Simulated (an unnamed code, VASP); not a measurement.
**TaC: VASP beside the unnamed code**

Aim: how closely do two programs agree when they are given the same cell, functional and k mesh? The cell is taken from a series of runs on this material, whose earlier steps may have relaxed, scaled, displaced or heated it; both programs get it as it stands.

Method: plane waves, with VASP 6.6.1 beside it; LDA, in the unnamed code.

### Step 1. The structure

The structure is trigonal, space group R-3m (No. 166). The conventional cell has a = 3.152 Å, b = 3.152 Å, c = 7.591 Å, α = 90.00°, β = 90.00°, γ = 120.00°. Nearest to C lie 6 Ta at 2.22 Å. Nearest to Ta lie 6 C at 2.22 Å. Farther neighbours are not listed.

Structure file:

```cif
data_structure
_symmetry_space_group_name_H-M 'R-3m:H'
_symmetry_Int_Tables_number 166
_cell_length_a 3.1522
_cell_length_b 3.1522
_cell_length_c 7.5909
_cell_angle_alpha 90.000
_cell_angle_beta 90.000
_cell_angle_gamma 120.000
_cell_volume 65.32
loop_
_atom_site_label
_atom_site_type_symbol
_atom_site_symmetry_multiplicity
_atom_site_Wyckoff_symbol
_atom_site_fract_x
_atom_site_fract_y
_atom_site_fract_z
_atom_site_occupancy
C1 C 3 b 0.33333 0.66667 0.16667 1
Ta1 Ta 3 a 0.00000 0.00000 0.00000 1
```

### Step 2. VASP: zone-centre phonons, LDA

Second derivatives magnify differences that forces hide, and they need a tight electronic threshold.

Lines of VASP's logs that name or quote its potential files are left out.

Contents of INCAR:

```
SYSTEM = TaC
PREC = Accurate
ENCUT = 600
EDIFF = 1E-08
NELM = 120
ISMEAR = 1
SIGMA = 0.2
LREAL = .FALSE.
ALGO = Normal
GGA = CA
NBANDS = 13
LASPH = .TRUE.
LORBIT = 11
LWAVE = .FALSE.
LCHARG = .FALSE.
ISIF = 2
IBRION = 8
GGA_COMPAT = .FALSE.
KPAR = 2
```

Contents of POSCAR:

```
TaC
1.0
   -0.0251064528      2.2038467691      2.2038467691
    2.2038467691     -0.0251064528      2.2038467691
    2.2038467691      2.2038467691     -0.0251064528
C Ta
1 1
Direct
    0.5000000000      0.5000000000      0.5000000000
    0.0000000000      0.0000000000      0.0000000000
```

Contents of KPOINTS:

```
Automatic mesh
0
Gamma
16 16 16
0 0 0
```

PAW data sets: C and Ta_pv (LDA family, release 64).

The run is started by

```sh
$ mpirun -np 2 vasp_std
```

Numbers of over 12 decimals in the logs are rounded to 6 here.

The program printed:

```text
[banner, memory and clock lines left out]
running    2 mpi-ranks, on    1 nodes
 distrk:  each k-point on    1 cores,    2 groups
 distr:  one band on    1 cores,    1 groups

 POSCAR found type information on POSCAR C Ta
 POSCAR found :  2 types and       2 ions
 LDA part: xc-table for (Slater(with rela. corr.)+CA(PZ))
 , standard interpolation
 POSCAR, INCAR and KPOINTS ok, starting setup
 FFT: planning ... GRIDC
 FFT: planning ... GRID_SOFT
 FFT: planning ... GRID
 WAVECAR not read
 entering main loop
       N       E                     dE             d eps       ncg     rms          rms(c)
DAV:   1     0.861969577704E+02    0.86197E+02   -0.86387E+03 10842   0.126E+03
DAV:   2    -0.247263352543E+02   -0.11092E+03   -0.10595E+03 12992   0.317E+02
DAV:   3    -0.277583202111E+02   -0.30320E+01   -0.30004E+01 13382   0.467E+01
DAV:   4    -0.277811234242E+02   -0.22803E-01   -0.22783E-01 11923   0.439E+00
DAV:   5    -0.277812824259E+02   -0.15900E-03   -0.15899E-03 13383   0.339E-01    0.251E+01
DAV:   6    -0.243757266072E+02    0.34056E+01   -0.93953E+00 12594   0.271E+01    0.920E+00
DAV:   7    -0.243256729704E+02    0.50054E-01   -0.44991E-01 12647   0.528E+00    0.597E+00
DAV:   8    -0.242932578225E+02    0.32415E-01   -0.11415E-01 12902   0.240E+00    0.105E+00
DAV:   9    -0.242878408590E+02    0.54170E-02   -0.14213E-02 12632   0.732E-01    0.114E-01
DAV:  10    -0.242878076001E+02    0.33259E-04   -0.72342E-04 13147   0.323E-01    0.447E-02
DAV:  11    -0.242877552777E+02    0.52322E-04   -0.93824E-05 12942   0.836E-02    0.816E-03
DAV:  12    -0.242877557264E+02   -0.44874E-06   -0.10551E-05 12712   0.276E-02    0.459E-03
DAV:  13    -0.242877556936E+02    0.32811E-07   -0.72482E-08 13600   0.270E-03    0.376E-03
DAV:  14    -0.242877556115E+02    0.82120E-07   -0.18714E-07 12822   0.286E-03    0.435E-04
DAV:  15    -0.242877556110E+02    0.49681E-09   -0.76454E-09  6826   0.712E-04
   1 F= -.24287756E+02 E0= -.24288644E+02  d E =0.266385E-02
 Linear response reoptimize wavefunctions to high precision
DAV:   1    -0.242877556110E+02   -0.22055E-10   -0.79643E-10  8546   0.230E-04
 Linear response DOF=           2
 Linear response progress:
  Degree of freedom:   1/  2
       N       E                     dE             d eps       ncg     rms          rms(c)
RMM:   1    -0.124302698008E+00   -0.12430E+00    0.27413E-02 63176   0.217E+00
RMM:   2    -0.119485904393E+00    0.48168E-02   -0.34431E-03 49400   0.406E-01    0.158E-01
RMM:   3    -0.119755812334E+00   -0.26991E-03   -0.92687E-04 43797   0.189E-01    0.734E-02
RMM:   4    -0.120619210281E+00   -0.86340E-03   -0.48568E-04 46147   0.131E-01    0.164E-02
RMM:   5    -0.120646810287E+00   -0.27600E-04   -0.19616E-05 51362   0.339E-02    0.341E-03
RMM:   6    -0.120656953966E+00   -0.10144E-04   -0.14800E-06 52033   0.770E-03    0.126E-03
RMM:   7    -0.120647936210E+00    0.90178E-05   -0.17883E-07 53353   0.236E-03    0.231E-04
RMM:   8    -0.120650103923E+00   -0.21677E-05   -0.35727E-08 54704   0.780E-04    0.116E-04
RMM:   9    -0.120649090581E+00    0.10133E-05   -0.16345E-09 53759   0.280E-04    0.165E-05
RMM:  10    -0.120648941628E+00    0.14895E-06   -0.13070E-08 59690   0.939E-05    0.785E-06
RMM:  11    -0.120649000872E+00   -0.59244E-07   -0.89047E-09 56208   0.309E-05    0.175E-06
RMM:  12    -0.120649023344E+00   -0.22472E-07   -0.38985E-10 56042   0.127E-05    0.599E-07
RMM:  13    -0.120649022860E+00    0.48448E-09   -0.25898E-09 41606   0.553E-06    0.322E-07
 first order change of Fermi-energy   0.29446E-04
 force on displaced ion       1 direction 1 : -13.074  -0.072  -0.072
 Linear response progress:
  Degree of freedom:   2/  2
       N       E                     dE             d eps       ncg     rms          rms(c)
RMM:   1    -0.139968658167E+00   -0.13997E+00    0.10851E+01 29280   0.260E+01
RMM:   2    -0.169190744981E+00   -0.29222E-01   -0.29525E-02 45661   0.161E+00    0.120E-01
RMM:   3    -0.168200092308E+00    0.99065E-03   -0.13664E-03 53042   0.254E-01    0.581E-02
RMM:   4    -0.167496825596E+00    0.70327E-03   -0.23643E-04 57219   0.111E-01    0.212E-02
RMM:   5    -0.167287715164E+00    0.20911E-03   -0.24579E-05 57598   0.281E-02    0.397E-03
RMM:   6    -0.167281502570E+00    0.62126E-05   -0.49997E-06 57140   0.945E-03    0.106E-03
RMM:   7    -0.167277817394E+00    0.36852E-05   -0.42533E-07 59587   0.323E-03    0.398E-04
RMM:   8    -0.167279102712E+00   -0.12853E-05   -0.14905E-07 59701   0.139E-03    0.131E-04
RMM:   9    -0.167280275525E+00   -0.11728E-05   -0.21117E-07 59243   0.650E-04    0.522E-05
RMM:  10    -0.167280893990E+00   -0.61846E-06    0.55387E-08 55266   0.372E-04    0.181E-05
RMM:  11    -0.167281036932E+00   -0.14294E-06   -0.10573E-08 61978   0.199E-04    0.872E-06
RMM:  12    -0.167281111621E+00   -0.74689E-07    0.30597E-08 61171   0.110E-04    0.173E-06
RMM:  13    -0.167281114781E+00   -0.31596E-08    0.10069E-09 57874   0.656E-05    0.248E-06
 first order change of Fermi-energy   0.28774E-03
 force on displaced ion       2 direction 1 : -13.074  -0.073  -0.073
 Linear response finished
```

Parts of OUTCAR (step 2):

```text
ion  position               nearest neighbor table
   1  0.500  0.500  0.500-   2 2.22   2 2.22   2 2.22   2 2.22   2 2.22   2 2.22
   2  0.000  0.000  0.000-   1 2.22   1 2.22   1 2.22   1 2.22   1 2.22   1 2.22

  LATTYP: Found a trigonal (rhomboedric) cell.
 ALAT       =     3.1168111103
 COS(alpha) =     0.4885761917

 Subroutine GETGRP returns: Found 12 space group operations
 (whereof 12 operations were pure point group operations)

The static configuration has the point symmetry D_3d.

 Found    417 irreducible k-points:

   k-points           NKPTS =    417   k-points in BZ     NKDIM =    417   number of bands    NBANDS=     13

   dimension x,y,z NGX =    28 NGY =   28 NGZ =   28
   dimension x,y,z NGXF=    56 NGYF=   56 NGZF=   56

   ENCUT  =  600.0 eV  44.10 Ry    6.64 a.u.   6.23  6.23  6.23*2*pi/ulx,y,z

   NELECT =      15.0000    total number of electrons

 k-points in reciprocal lattice and weights: Automatic mesh
   0.00000000  0.00000000  0.00000000       0.000
   0.06250000  0.00000000  0.00000000       0.001
   0.12500000  0.00000000  0.00000000       0.001
   0.18750000  0.00000000  0.00000000       0.001
   0.25000000  0.00000000  0.00000000       0.001
   0.31250000 -0.00000000 -0.00000000       0.001
   0.37500000  0.00000000  0.00000000       0.001
   0.43750000  0.00000000  0.00000000       0.001
   0.50000000  0.00000000  0.00000000       0.001
[...]
-0.43750000  0.50000000  0.43750000       0.001
   0.50000000  0.50000000  0.50000000       0.000

 average (electrostatic) potential at core
       1 -50.7475       2 -35.4236

  Total       -0.3833147     -0.3833147     -0.3833147      0.3033180      0.3033180      0.3033180
  in kB      -28.2054868    -28.2054868    -28.2054868     22.3190798     22.3190798     22.3190798
  external PRESSURE =     -28.2054868 kB  Pullay stress =       0.0000000 kB

  energy-cutoff  :      600.00
  volume of cell :       21.77
      direct lattice vectors                 reciprocal lattice vectors
    -0.025106453  2.203846769  2.203846769    -0.223035483  0.225605606  0.225605606
     2.203846769 -0.025106453  2.203846769     0.225605606 -0.223035483  0.225605606
     2.203846769  2.203846769 -0.025106453     0.225605606  0.225605606 -0.223035483

 POSITION                                       TOTAL-FORCE (eV/Angst)
 -----------------------------------------------------------------------------------
      2.19129      2.19129      2.19129         0.000000     -0.000000      0.000000
      0.00000      0.00000      0.00000        -0.000000      0.000000     -0.000000
 -----------------------------------------------------------------------------------
    total drift:                                0.000000      0.000000      0.000000

 Eigenvectors and eigenvalues of the dynamical matrix
 ----------------------------------------------------

   1 f  =   16.936304 THz   106.413933 2PiTHz  564.934276 cm-1    70.042892 meV
             X         Y         Z           dx          dy          dz
      2.191294  2.191294  2.191294     0.559091    0.559091    0.559091
      0.000000  0.000000  0.000000    -0.144052   -0.144052   -0.144052

   2 f  =   16.796303 THz   105.534286 2PiTHz  560.264373 cm-1    69.463898 meV
             X         Y         Z           dx          dy          dz
      2.191294  2.191294  2.191294     0.395339    0.395339   -0.790679
      0.000000  0.000000  0.000000    -0.101850   -0.101850    0.203700

   3 f  =   16.796303 THz   105.534286 2PiTHz  560.264373 cm-1    69.463898 meV
             X         Y         Z           dx          dy          dz
      2.191294  2.191294  2.191294    -0.684748    0.684748    0.000000
      0.000000  0.000000  0.000000     0.176410   -0.176410    0.000000

   4 f/i=    0.000200 THz     0.001256 2PiTHz    0.006670 cm-1     0.000827 meV
             X         Y         Z           dx          dy          dz
      2.191294  2.191294  2.191294    -0.002597    0.177694   -0.175096
      0.000000  0.000000  0.000000    -0.010081    0.689734   -0.679650

   5 f/i=    0.000200 THz     0.001256 2PiTHz    0.006670 cm-1     0.000827 meV
             X         Y         Z           dx          dy          dz
      2.191294  2.191294  2.191294    -0.203683    0.099593    0.104091
      0.000000  0.000000  0.000000    -0.790614    0.386577    0.404040

   6 f/i=    0.000228 THz     0.001435 2PiTHz    0.007620 cm-1     0.000945 meV
             X         Y         Z           dx          dy          dz
      2.191294  2.191294  2.191294    -0.144052   -0.144051   -0.144052
      0.000000  0.000000  0.000000    -0.559092   -0.559089   -0.559091

 ELASTIC MODULI CONTR FROM IONIC RELAXATION (kBar)
 Direction    XX          YY          ZZ          XY          YZ          ZX
 --------------------------------------------------------------------------------
 XX           0.0000      0.0000      0.0000      0.0000      0.0000      0.0000
 YY           0.0000      0.0000      0.0000      0.0000      0.0000      0.0000
 ZZ           0.0000      0.0000      0.0000      0.0000      0.0000      0.0000
 XY           0.0000      0.0000      0.0000      0.0000      0.0000      0.0000
 YZ           0.0000      0.0000      0.0000      0.0000      0.0000      0.0000
 ZX           0.0000      0.0000      0.0000      0.0000      0.0000      0.0000
 --------------------------------------------------------------------------------
```

### Step 3. The unnamed code: zone-centre phonons, LDA

The unnamed code runs on its PAW soft_1 files.

The same cell, functional (in two slightly different forms), mesh and smearing now go to the unnamed code, which takes its cutoff from its data sets.

Contents of input.yaml:

```yaml
crystal:
  lattice:
    - [-0.0251064528, 2.2038467691, 2.2038467691]
    - [2.2038467691, -0.0251064528, 2.2038467691]
    - [2.2038467691, 2.2038467691, -0.0251064528]
  atoms:
    - { symbol: C, position: [0.5, 0.5, 0.5] }
    - { symbol: Ta, position: [0.0, 0.0, 0.0] }
kpoints:
  mp_grid: { grid: [16, 16, 16] }
hamiltonian:
  xc: lda
  pseudopotentials: { kind: paw, paw: { folder: soft_1 }, xc_functional: pbe }
scf:
  occupations: { method: methfessel_paxton, width: 0.2 }
output:
  eigenvalues: true
phonons:
  method: dfpt
```

The run is started by

```sh
$ dft run input.yaml --threads 4 --pin off --max-ram 10240MiB --backend cpu --events-out ev --progress --plain --runs-dir out
```

The program printed:

```text
Engine: dft, x86_64-unknown-linux-gnu
Pseudopotentials: kind: paw
Pseudopotential: C, paw, valence charge 4, recommended cutoff 420 eV (normal), soft_1/C.paw
Pseudopotential: Ta, paw, valence charge 13, recommended cutoff 420 eV (normal), soft_1/Ta.paw
Functional definition: SPW92
  exchange = slater_x
  correlation = pw_c
Crystal: 2 atoms, lattice volume = 21.774 Å³
Basis set: ecut = 420 eV, 411 PW (Γ), exchange–correlation on 48×48×48 points (8 copies of the dense FFT grid, shifted against one another)
Bands: 13, of which v1, the nominal top of the filled ones, is band 9 counted from 1 (8 counted from 0)
Symmetry: 12 space group operations
k-points: 1098 of 4096 (irreducible under 2 space group operations, time reversal used)
Non-local potential: C, projectors of the file, l = 0: 2, l = 1: 2, l = 2: 1
Non-local potential: Ta, projectors of the file, l = 0: 3, l = 1: 2, l = 2: 2, l = 3: 1
PAW form: soft (Blöchl's): semilocal exchange-correlation on the pseudo side does not see the compensation charge
PAW frozen core: C, regenerated for the run's functional, and the local potential with it (the file was generated under x = pbe(κ = 0.804, μ = 0.219515), c = pbe(β = 0.066725))
PAW frozen core: Ta, regenerated for the run's functional, and the local potential with it (the file was generated under x = pbe(κ = 0.804, μ = 0.219515), c = pbe(β = 0.066725))
PAW one-centre angular grid: C, 110 points (default); XC on 64 Gauss nodes
PAW one-centre angular grid: Ta, 590 points (default); XC on 64 Gauss nodes
Initial density: superposition of atomic densities (chi_scale 0.1, normalization cell, long waves kept (reshape's long-wave potential 0.00 eV rms))
Initial wavefunctions: pseudopotential atomic-orbital guess
Functional: x = slater, c = lda
SCF iter   1: F=—  HF=-9928.624639 eV  |F-HF|=—  |Δ(HF+E_count)|=         —  Δρ=1.07e-1  dr2=3.50e0  ethr=3.10e-3  ⟨swp⟩=5.0  Hψ=154665  notcnv=0  defer=4
automatic band count: the SCF goes on with 17 bands, as 13 were too few: they end inside the smearing window of the response
preconditioner: auto → none  [metal: Δε(μ)=0.017 eV  Ē_g=15.337 eV  σ=0.200 eV  W_gap=0.07  n_scr=8 (ndim 8)  ℏωp=23.9 eV  f_vac=0.000  D(μ)=0.66/eV (n_scr^D=0)  sad-step TF]
SCF iter   2: F=—  HF=-9928.233067 eV  |F-HF|=—  |Δ(HF+E_count)|=   3.92e-1  S|Δr|=    0.00e0  Δρ=7.97e-2  dr2=1.95e0  ethr=3.10e-3  ⟨swp⟩=1.7  Hψ=28543  notcnv=0  defer=838
SCF iter   3: F=—  HF=-9927.749600 eV  |F-HF|=—  |Δ(HF+E_count)|=   4.83e-1  S|Δr|=    0.00e0  Δρ=1.82e-2  dr2=9.67e-2  ethr=3.10e-3  ⟨swp⟩=2.1  Hψ=25997  notcnv=0  defer=838
SCF iter   4: F=—  HF=-9927.724610 eV  |F-HF|=—  |Δ(HF+E_count)|=   2.50e-2  S|Δr|=    0.00e0  Δρ=8.48e-4  dr2=8.00e-5  ethr=5.69e-4  ⟨swp⟩=1.1  Hψ=27024  notcnv=0  defer=2867
SCF iter   5: F=—  HF=-9927.724665 eV  |F-HF|=—  |Δ(HF+E_count)|=   5.49e-5  S|Δr|=    0.00e0  Δρ=1.04e-4  dr2=1.05e-6  ethr=4.70e-7  ⟨swp⟩=2.1  Hψ=21367  notcnv=0  defer=2876
SCF iter   6: F=—  HF=-9927.724665 eV  |F-HF|=—  |Δ(HF+E_count)|=   3.27e-7  S|Δr|=    0.00e0  Δρ=1.49e-5  dr2=3.14e-8  ethr=6.19e-9  ⟨swp⟩=2.2  Hψ=22300  notcnv=0  defer=2999
SCF iter   7: F=—  HF=-9927.724665 eV  |F-HF|=—  |Δ(HF+E_count)|=   3.65e-9  S|Δr|=    0.00e0  Δρ=2.55e-6  dr2=9.36e-10  ethr=1.85e-10  ⟨swp⟩=2.1  Hψ=22170  notcnv=0  defer=2999
SCF iter   8: F=-9927.724665 eV  HF=-9927.724665 eV  |F-HF|=1.27e-11  |Δ(HF+E_count)|=  7.46e-11  S|Δr|=    0.00e0  Δρ=2.89e-7  dr2=7.24e-12  ethr=1.00e-12  ⟨swp⟩=9.7  Hψ=98893  notcnv=0
SCF 1 converged in 8 iterations: F = -9927.724665 eV  dr2 = 7.24e-12
  greatest PAW one-centre occupation: 0.999 electrons in one spin orbital (limit 2), on the Ta atom at site 1 (counted from 0), in its partial waves of l = 0
DFPT response loops at Γ: preconditioner auto → Kerker (q_TF=auto, 2.618 Å⁻¹) (partly filled bands, converged f_vac=0.000); β = 1.00, the filter's whole step (`scf.mixing.beta` (0.50) is not read by the response loops under this deck's `scf.mixing.preconditioner`; to damp them name `kerker` or `kerker_dos`, under which they read `scf.mixing.beta`, and type it under 1.00, their step now; both keys bind the ground state too); Broyden in place of MSR1
SCF converged after 8 iterations
Stability not checked: this state was not tested for a lower state beside it, because cold or Methfessel-Paxton smearing, or corrected tetrahedra, fill the levels in a way that the test cannot read (fill_not_monotonic; see scf.lower_state_search)
Free energy (F): -9927.724665 eV
Harris-Foulkes:  -9927.724665 eV  (|F-HF|=1.27e-11)
Internal energy: -9927.727496 eV  (E = F + TS)
E sigma→0 (E₀):  -9927.725372 eV
Entropy (-TS):   0.002831 eV (1.416 meV/atom)
Fermi energy:    19.851121 eV
Step filling:    the computed levels leave a gap of 0.0063 eV = 0.0 smearing widths at the electron count; against every level under it full and every level over it empty, smearing changes F+E_penalty+E_count by +1.070 meV and its σ→0 estimate by +0.362 meV
--- Per-component energies (eV) ---
  E_band       = -65.656551
  E_kinetic    = 481.686573
  E_local      = -543.137079  (includes V_loc(G=0)·N_el)
  E_nonlocal   = 18.689858
  E_hartree    = 193.595069
  E_xc         = -366.879044
  E_vxc        = -293.985568  (∫ρ·V_xc dr)
  E_paw        = -8150.221848  (= ΣΔE_a)
  E_vpaw       = -116.100616  (= ΣTr[D̂ρ^β])
  E_aug_tail   = 0.000122  (compensation charges beyond the density's cutoff)
  E_ewald      = -1561.782977
  E_core_change = 0.321830  (= ΣΔE_core)
  E_smearing   = 0.002831  (= −TS)
  E_closure    = -0.000000  (closes the sum)
  Σ components = -9927.724665   (vs F -9927.724665, Δ=0.00e0)
--- Band table (eV; the first three rows and the last of 1098) ---
  k-point 0: bands = [... 5 lower, 18.4073, 18.4073, 18.6685, 19.3718, 19.3718, 19.4999, 20.5448, 20.5448, ... 4 higher]
  k-point 1: bands = [... 5 lower, 17.8528, 18.1666, 18.3791, 18.9967, 19.1061, 19.7480, 21.3806, 21.4074, ... 4 higher]
  k-point 2: bands = [... 5 lower, 16.8425, 17.3235, 17.4944, 19.1313, 19.2856, 20.1863, 22.7388, 22.7611, ... 4 higher]
  k-point 1097: bands = [... 5 lower, 11.1056, 14.2265, 14.2265, 22.7183, 22.7183, 23.7157, 25.2749, 30.1063, ... 4 higher]
--- Phonons (Γ-DFPT): 2 representative perturbations + reference, on 1098 of 4096 k-points (Σ response iterations 6) ---
  k mesh reduced under 2 symmetry operations, with k and −k counted as one. Each operation leaves every solved perturbation unchanged. A smaller set is not used because it would not reduce the number of displacements times k-points to solve
  ASR residual: 4.556e-5 → 0.000e0 eV/Å²; symmetrization residual: 7.697e-7 eV/Å²
  ASR residual per site (eV/Å²): 3.03e-5 4.56e-5
  Γ frequencies (cm⁻¹): 0.00 0.00 0.00 558.13 558.13 562.83
  non-analytic LO–TO correction: not included (Born effective charges unavailable; polar crystals: no LO–TO splitting at Γ)
```

Elapsed: 25 s, on 4 threads of Intel Xeon at 2.70GHz, shared host; peak memory 1.2 GiB.

### Step 4. Comparison

Known differences besides the potentials themselves: the two LDA forms differ slightly; the data sets hold 17 valence electrons in the unnamed code (on its PAW soft_1 files) and 15 in VASP; the cutoff is 420 eV in the unnamed code and 600 eV in VASP; VASP's log shows a relativistic correction to its local exchange, the unnamed code's none. Total energies have different zeros and are not compared.

Compared:

| quantity | unnamed code | VASP | difference |
| --- | --- | --- | --- |
| optical mode 1 to 2 (cm⁻¹) | 558.1 | 560.3 | -0.38 % |
| optical mode 3 (cm⁻¹) | 562.8 | 564.9 | -0.37 % |

Modes are paired by rising frequency, not by their patterns, so a pair may set unlike modes beside each other; they are those without the splitting of longitudinal modes.

### Step 5. Outcome

| Property | Result |
| --- | --- |
| r.m.s. difference of the optical zone-centre modes, each program's sorted by frequency (zone-centre phonons, LDA) | 2.1 cm⁻¹ |

**Reading.** The r.m.s. difference of the optical zone-centre modes, each program's sorted by frequency is 2.1 cm⁻¹ (zone-centre phonons, LDA). The data sets hold unlike numbers of valence electrons (17 in the unnamed code and 15 in VASP), so part of the differences may come from the potentials. Such differences can come from data sets, numerical settings and the points named under the comparisons, not from the functional's error against experiment.

[Lines on the potential files, build, host, timing and source positions are cut from VASP's logs without a mark.]

[Logs are printed without paths, hosts, clocks, repeated set-up lines and the standing remarks that a program may print on its own settings, such as how far it seeks lower states.]

[Hosts, paths, dates, database ids (printed as entryN), source tags and the programs' standing remarks are cut or masked in the printed files.]

[VASP runs that did not converge can be left out without a line of their own.]
